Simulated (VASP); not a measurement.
# Si (C2/m) in VASP: single point with PBE

Aim: the single point of Si with PBE.

Everything below comes from runs of VASP 6.6.1. Logs are shortened: lines on timing, memory, paths and dates and some standing lists are left out, and cuts for length are marked.

## Step 1: The cell of the first run

The structure is monoclinic, space group C2/m (No. 12). Conventional cell: a = 13.829 Å, b = 3.846 Å, c = 6.333 Å, α = 90.00°, β = 96.77°, γ = 90.00°. Within 3.1 Å of Si (site symmetry m) lie 4 Si at 2.34 to 2.38 Å. Within 3.1 Å of Si (site symmetry m) lie 4 Si at 2.38 to 2.41 Å. Si (site symmetry m) has 4 Si at 2.32 to 2.34 Å within 3.1 Å. Si (site symmetry m) has 4 Si at 2.32 to 2.41 Å within 3.1 Å.

## Step 2: Single point, PBE

INCAR reads:

```
PREC     = Accurate       # precision mode
ENCUT    = 520            # plane-wave cutoff, eV
EDIFF    = 1E-7           # SCF threshold, eV
ISMEAR   = 0              # smearing method
SIGMA    = 0.05           # smearing width, eV
LREAL    = Auto         
LASPH    = True           # aspherical terms in the spheres
NELM     = 80             # most SCF steps
ALGO     = Normal         # electronic algorithm
ISIF     = 2              # what is computed and relaxed
LWAVE    = False          # write WAVECAR
LCHARG   = True           # write CHGCAR
GGA      = PE             # functional
LELF     = True           # ELF
LVHAR    = True         
NBANDS   = 86             # bands
```

KPOINTS reads:

```
Automatic mesh
0
Gamma
  2 2 1
```

POSCAR reads:

```
Si
1.0
   -0.0000010000     -7.6918610000      0.0000000000
    6.1674000000      1.9229650000      6.2888140000
   -7.6611310000      1.9229650000      6.2888140000
Si
32
Direct
    0.2184910000      0.4925120000      0.3814520000
    0.4684910000      0.9925120000      0.8814520000
    0.7184910000      0.4925120000      0.3814520000
    0.9684910000      0.9925120000      0.8814520000
    0.0315090000      0.0074880000      0.1185480000
    0.2815090000      0.5074880000      0.6185480000
    0.5315090000      0.0074880000      0.1185480000
    0.7815090000      0.5074880000      0.6185480000
    0.1633490000      0.8856980000      0.7676980000
    0.6633490000      0.8856980000      0.7676980000
    0.4133490000      0.3856980000      0.2676980000
    0.9133490000      0.3856980000      0.2676980000
    0.0866510000      0.6143020000      0.7323020000
    0.5866510000      0.6143020000      0.7323020000
    0.3366510000      0.1143020000      0.2323020000
    0.8366510000      0.1143020000      0.2323020000
    0.0143270000      0.2413970000      0.8159110000
    0.5143270000      0.2413970000      0.8159110000
    0.2643270000      0.7413970000      0.3159110000
    0.7643270000      0.7413970000      0.3159110000
    0.2356730000      0.2586030000      0.6840890000
    0.7356730000      0.2586030000      0.6840890000
    0.4856730000      0.7586030000      0.1840890000
    0.9856730000      0.7586030000      0.1840890000
    0.1463940000      0.0198980000      0.5656790000
    0.6463940000      0.0198980000      0.5656790000
    0.3963940000      0.5198980000      0.0656790000
    0.8963940000      0.5198980000      0.0656790000
    0.1036060000      0.4801020000      0.9343210000
    0.6036060000      0.4801020000      0.9343210000
    0.3536060000      0.9801020000      0.4343210000
    0.8536060000      0.9801020000      0.4343210000
```

Potentials or basis: VASP PAW PBE potentials, release 64 (Si).

Launch:

```
$ cat potpaw_PBE.64/Si/POTCAR > POTCAR
$ mpirun -np 1 vasp_std > vasp.out
```

OUTCAR:

```text
PREC = Accurate
   ENCUT = 520
   EDIFF = 1E-7
   ISMEAR = 0
   LREAL = Auto
   LASPH = True
   NELM = 80
   ISIF = 2
   GGA = PE

 ion  position               nearest neighbor table
   1  0.218  0.493  0.381-  19 2.34   6 2.34  11 2.38  12 2.38
   2  0.468  0.993  0.881-  18 2.34   7 2.34  10 2.38   9 2.38
   3  0.718  0.493  0.381-  20 2.34   8 2.34  12 2.38  11 2.38
   4  0.968  0.993  0.881-  17 2.34   5 2.34   9 2.38  10 2.38
   5  0.032  0.007  0.119-  24 2.34   4 2.34  16 2.38  15 2.38
   6  0.282  0.507  0.619-  21 2.34   1 2.34  13 2.38  14 2.38
[... 24 lines left out ...]
  31  0.354  0.980  0.434-  19 2.32  26 2.33  25 2.33  15 2.41
  32  0.854  0.980  0.434-  20 2.32  25 2.33  26 2.33  16 2.41

  LATTYP: Found a triclinic cell.
 ALAT       =     7.6918610000
 B/A-ratio  =     2.6892627355
 C/A-ratio  =     1.3688884575
 COS(alpha) =     0.0158905496
 COS(beta)  =     0.5478897306
 COS(gamma) =     0.7436983406

  Lattice vectors:

 A1 = (   0.0000010000,   7.6918610000,   0.0000000000)
 A2 = (  13.8285330000,  15.3837220000,   0.0000000000)
 A3 = (  -6.1673990000,   5.7688960000,  -6.2888140000)

Analysis of symmetry for initial positions (statically):
=====================================================================
 Subroutine PRICEL returns following result:

  LATTYP: Found a base centered monoclinic cell.
 ALAT       =    13.8285310000
 B/A-ratio  =     0.2781156220
 C/A-ratio  =     0.4579667914
 COS(beta)  =    -0.1179322296

  Lattice vectors:

 A1 = (   6.9142652500,  -1.9229652500,   0.0000000000)
 A2 = (   6.9142657500,   1.9229652500,   0.0000000000)
 A3 = (  -0.7468657500,  -0.0000002500,   6.2888140000)

   4 primitive cells build up your supercell.

 Routine SETGRP: Setting up the symmetry group for a
 triclinic supercell.

 Subroutine GETGRP returns: Found  2 space group operations
 (whereof  2 operations were pure point group operations)
 out of a pool of  2 trial point group operations.

The static configuration has the point symmetry S_2 .

Analysis of symmetry for dynamics (positions and initial velocities):
=====================================================================
 Subroutine PRICEL returns following result:

[... 111 lines left out ...]
   NELM   =     80;   NELMIN=  2; NELMDL= -5     # of ELM steps
   EDIFF  = 0.1E-06   stopping-criterion for ELM
   LREAL  =      T    real-space projection
   EDIFFG = 0.1E-05   stopping-criterion for IOM
   NSW    =      0    number of steps for IOM
   IBRION =     -1    ionic relax: 0-MD 1-quasi-New 2-CG
   NFREE  =      0    steps in history (QN), initial steepest desc. (CG)
   ISIF   =      2    stress and relaxation
   ISYM   =      2    0-nonsym 1-usesym 2-fastsym
   POTIM  = 0.5000    time-step for ionic-motion
   TEBEG  =    0.0;   TEEND  =   0.0 temperature during run
   PSTRESS=    0.0 pullay stress
   NELECT =     128.0000    total number of electrons
   NUPDOWN=      -1.0000    fix difference up-down
   EMIN   =  10.00;   EMAX   =-10.00  energy-range for DOS
   EFERMI =   0.00;   METHOD = LEGACY
   ISMEAR =     0;   SIGMA  =   0.05  broadening in eV -4-tet -1-fermi 0-gaus
   EFERMI_NEDOS =   21; number of points for ismear=-14 and -15
   IALGO  =     38    algorithm
   IMIX   =      4    mixing-type and parameters
     AMIX     =   0.40;   BMIX     =  1.00
     AMIX_MAG =   1.60;   BMIX_MAG =  1.00
  volume/ion in A,a.u.               =      20.90       141.07
  Fermi-wavevector in a.u.,A,eV,Ry     =   0.943379  1.782727 12.108687  0.889963
  Thomas-Fermi vector in A             =   2.071080
   LORBIT       =      0    0 simple, 1 ext, 2 COOP (PROOUT), +10 PAW based schemes
   GGA     = PE    functional components
   LHFCALC =     F    Hartree Fock is set to
   AEXX    =    0.0000 exact exchange contribution
   IVDW    =     0    specifies the selected vdW correction
   LEPSILON=     F    determine dielectric tensor
   LRPA    =     F    only Hartree local field effects (RPA)
 non-spin polarized calculation
 Gauss-broadening in eV      SIGMA  =   0.05
  energy-cutoff  :      520.00
  volume of cell :      668.92
 maximum number of plane-waves:     18045
 NGX is ok and might be reduce to    60
   NGX = 29   NGY = 33   NGZ = 37

 number of electron     128.0000004 magnetization

 Free energy of the ion-electron system (eV)
  ---------------------------------------------------
  ext. energy  EPLUGINS =         0.00000000
  ---------------------------------------------------
  free energy    TOTEN  =      -170.56683919 eV

  energy without entropy =     -170.56682799  energy(sigma->0) =     -170.56683359

 E-fermi :   5.7434     XC(G=0):  -9.1509

 val. band max:        5.6097731202   @ k =   0.0000   0.0000   0.0000
 cond. band min:       5.8769448316   @ k =   0.0000   0.0000   0.0000
 fundamental gap:      0.2671717114
 Fermi energy:         5.7433589665

 k-point     1 :       0.0000    0.0000    0.0000
  band No.  band energies     occupation
      1      -6.5719      2.00000
      2      -5.7671      2.00000
      3      -5.3845      2.00000
      4      -4.6321      2.00000
      5      -4.4186      2.00000
      6      -4.4186      2.00000
[... 305 lines left out ...]
     75       7.9389      0.00000
     76       7.9389      0.00000
 [bands above 76 left out]

------------------------ aborting loop because EDIFF is reached ----------------------------------------

  FORCE on cell =-STRESS in cart. coord.  units (eV):
  Direction    XX          YY          ZZ          XY          YZ          ZX
  --------------------------------------------------------------------------------------
  -------------------------------------------------------------------------------------
  Total        0.7205025     11.9203514      3.1482971     -0.9386173      1.5213869      2.8585778
  in kB        1.7257182     28.5511374      7.5406723     -2.2481378      3.6439636      6.8467484
  external PRESSURE =      12.6058426 kB  Pullay stress =       0.0000000 kB

 VOLUME and BASIS-vectors are now :
 -----------------------------------------------------------------------------
  energy-cutoff  :      520.00
  volume of cell :      668.92
      direct lattice vectors                 reciprocal lattice vectors
    -0.000001000 -7.691861000  0.000000000     0.000000000 -0.130007550  0.039753118
     6.167400000  1.922965000  6.288814000     0.072314261 -0.000000009  0.088094360
    -7.661131000  1.922965000  6.288814000    -0.072314261  0.000000009  0.070918134

 POSITION                                       TOTAL-FORCE (eV/Angst)
 -----------------------------------------------------------------------------------
      0.11516     -0.00000      5.49620        -0.059820      0.035530      0.050796
     -0.63170     -0.00000     11.78501        -0.059820      0.035530      0.050796
      0.11516     -3.84593      5.49620        -0.059820      0.035530      0.050796
     -0.63170     -3.84593     11.78501        -0.059820      0.035530      0.050796
     -0.86203     -0.00000      0.79262         0.059820     -0.035530     -0.050796
     -1.60890     -0.00000      7.08143         0.059820     -0.035530     -0.050796
[... 24 lines left out ...]
      2.71729     -0.00000      8.89504         0.087805     -0.027416     -0.032757
      2.71729     -3.84593      8.89504         0.087805     -0.027416     -0.032757
 -----------------------------------------------------------------------------------
    total drift:                                0.000000     -0.000000      0.000000

  FREE ENERGIE OF THE ION-ELECTRON SYSTEM (eV)
  ---------------------------------------------------
  free  energy   TOTEN  =      -170.5668391889 eV

  energy  without entropy=     -170.5668279857  energy(sigma->0) =     -170.56683359
```

Run time: 11 min. Hardware: 1 thread of Intel Xeon 8259CL, shared host; peak memory 0.69 GiB.

What came out:

```
Free energy            : -170.5668 eV
Pressure               : 1.3 GPa
Largest force          : 0.098 eV/Å
Band gap on the k mesh : 0.27 eV
```

Forces on the atoms (eV/Å):
```
Si  -0.060  0.036  0.051
Si  -0.060  0.036  0.051
Si  -0.060  0.036  0.051
Si  -0.060  0.036  0.051
Si   0.060 -0.036 -0.051
Si   0.060 -0.036 -0.051
Si   0.060 -0.036 -0.051
Si   0.060 -0.036 -0.051
Si   0.027 -0.026 -0.061
Si   0.027 -0.026 -0.061
Si   0.027 -0.026 -0.061
Si   0.027 -0.026 -0.061
Si  -0.027  0.026  0.061
Si  -0.027  0.026  0.061
Si  -0.027  0.026  0.061
Si  -0.027  0.026  0.061
Si   0.017  0.036 -0.043
Si   0.017  0.036 -0.043
Si   0.017  0.036 -0.043
Si   0.017  0.036 -0.043
Si  -0.017 -0.036  0.043
Si  -0.017 -0.036  0.043
Si  -0.017 -0.036  0.043
Si  -0.017 -0.036  0.043
Si  -0.088  0.027  0.033
Si  -0.088  0.027  0.033
Si  -0.088  0.027  0.033
Si  -0.088  0.027  0.033
Si   0.088 -0.027 -0.033
Si   0.088 -0.027 -0.033
Si   0.088 -0.027 -0.033
Si   0.088 -0.027 -0.033
```

Levels at points of the mesh, in eV from the valence-band top:
```
           k point  band 62  band 63  band 64  band 65  band 66  band 67
(0.00, 0.00, 0.00)    -0.76    -0.37     0.00     0.27     0.52     0.73
(0.50, 0.00, 0.00)    -1.47    -0.80    -0.80     1.21     1.21     1.82
(0.00, 0.50, 0.00)    -1.02    -0.94    -0.94     0.58     0.58     0.81
(0.50, 0.50, 0.00)    -1.29    -1.15    -1.15     1.31     1.31     1.57
```

Caveat: the k points lie up to 0.64 Å⁻¹ apart; semilocal functionals underestimate gaps, and a narrow one can read as zero. A k mesh can miss the band edges.
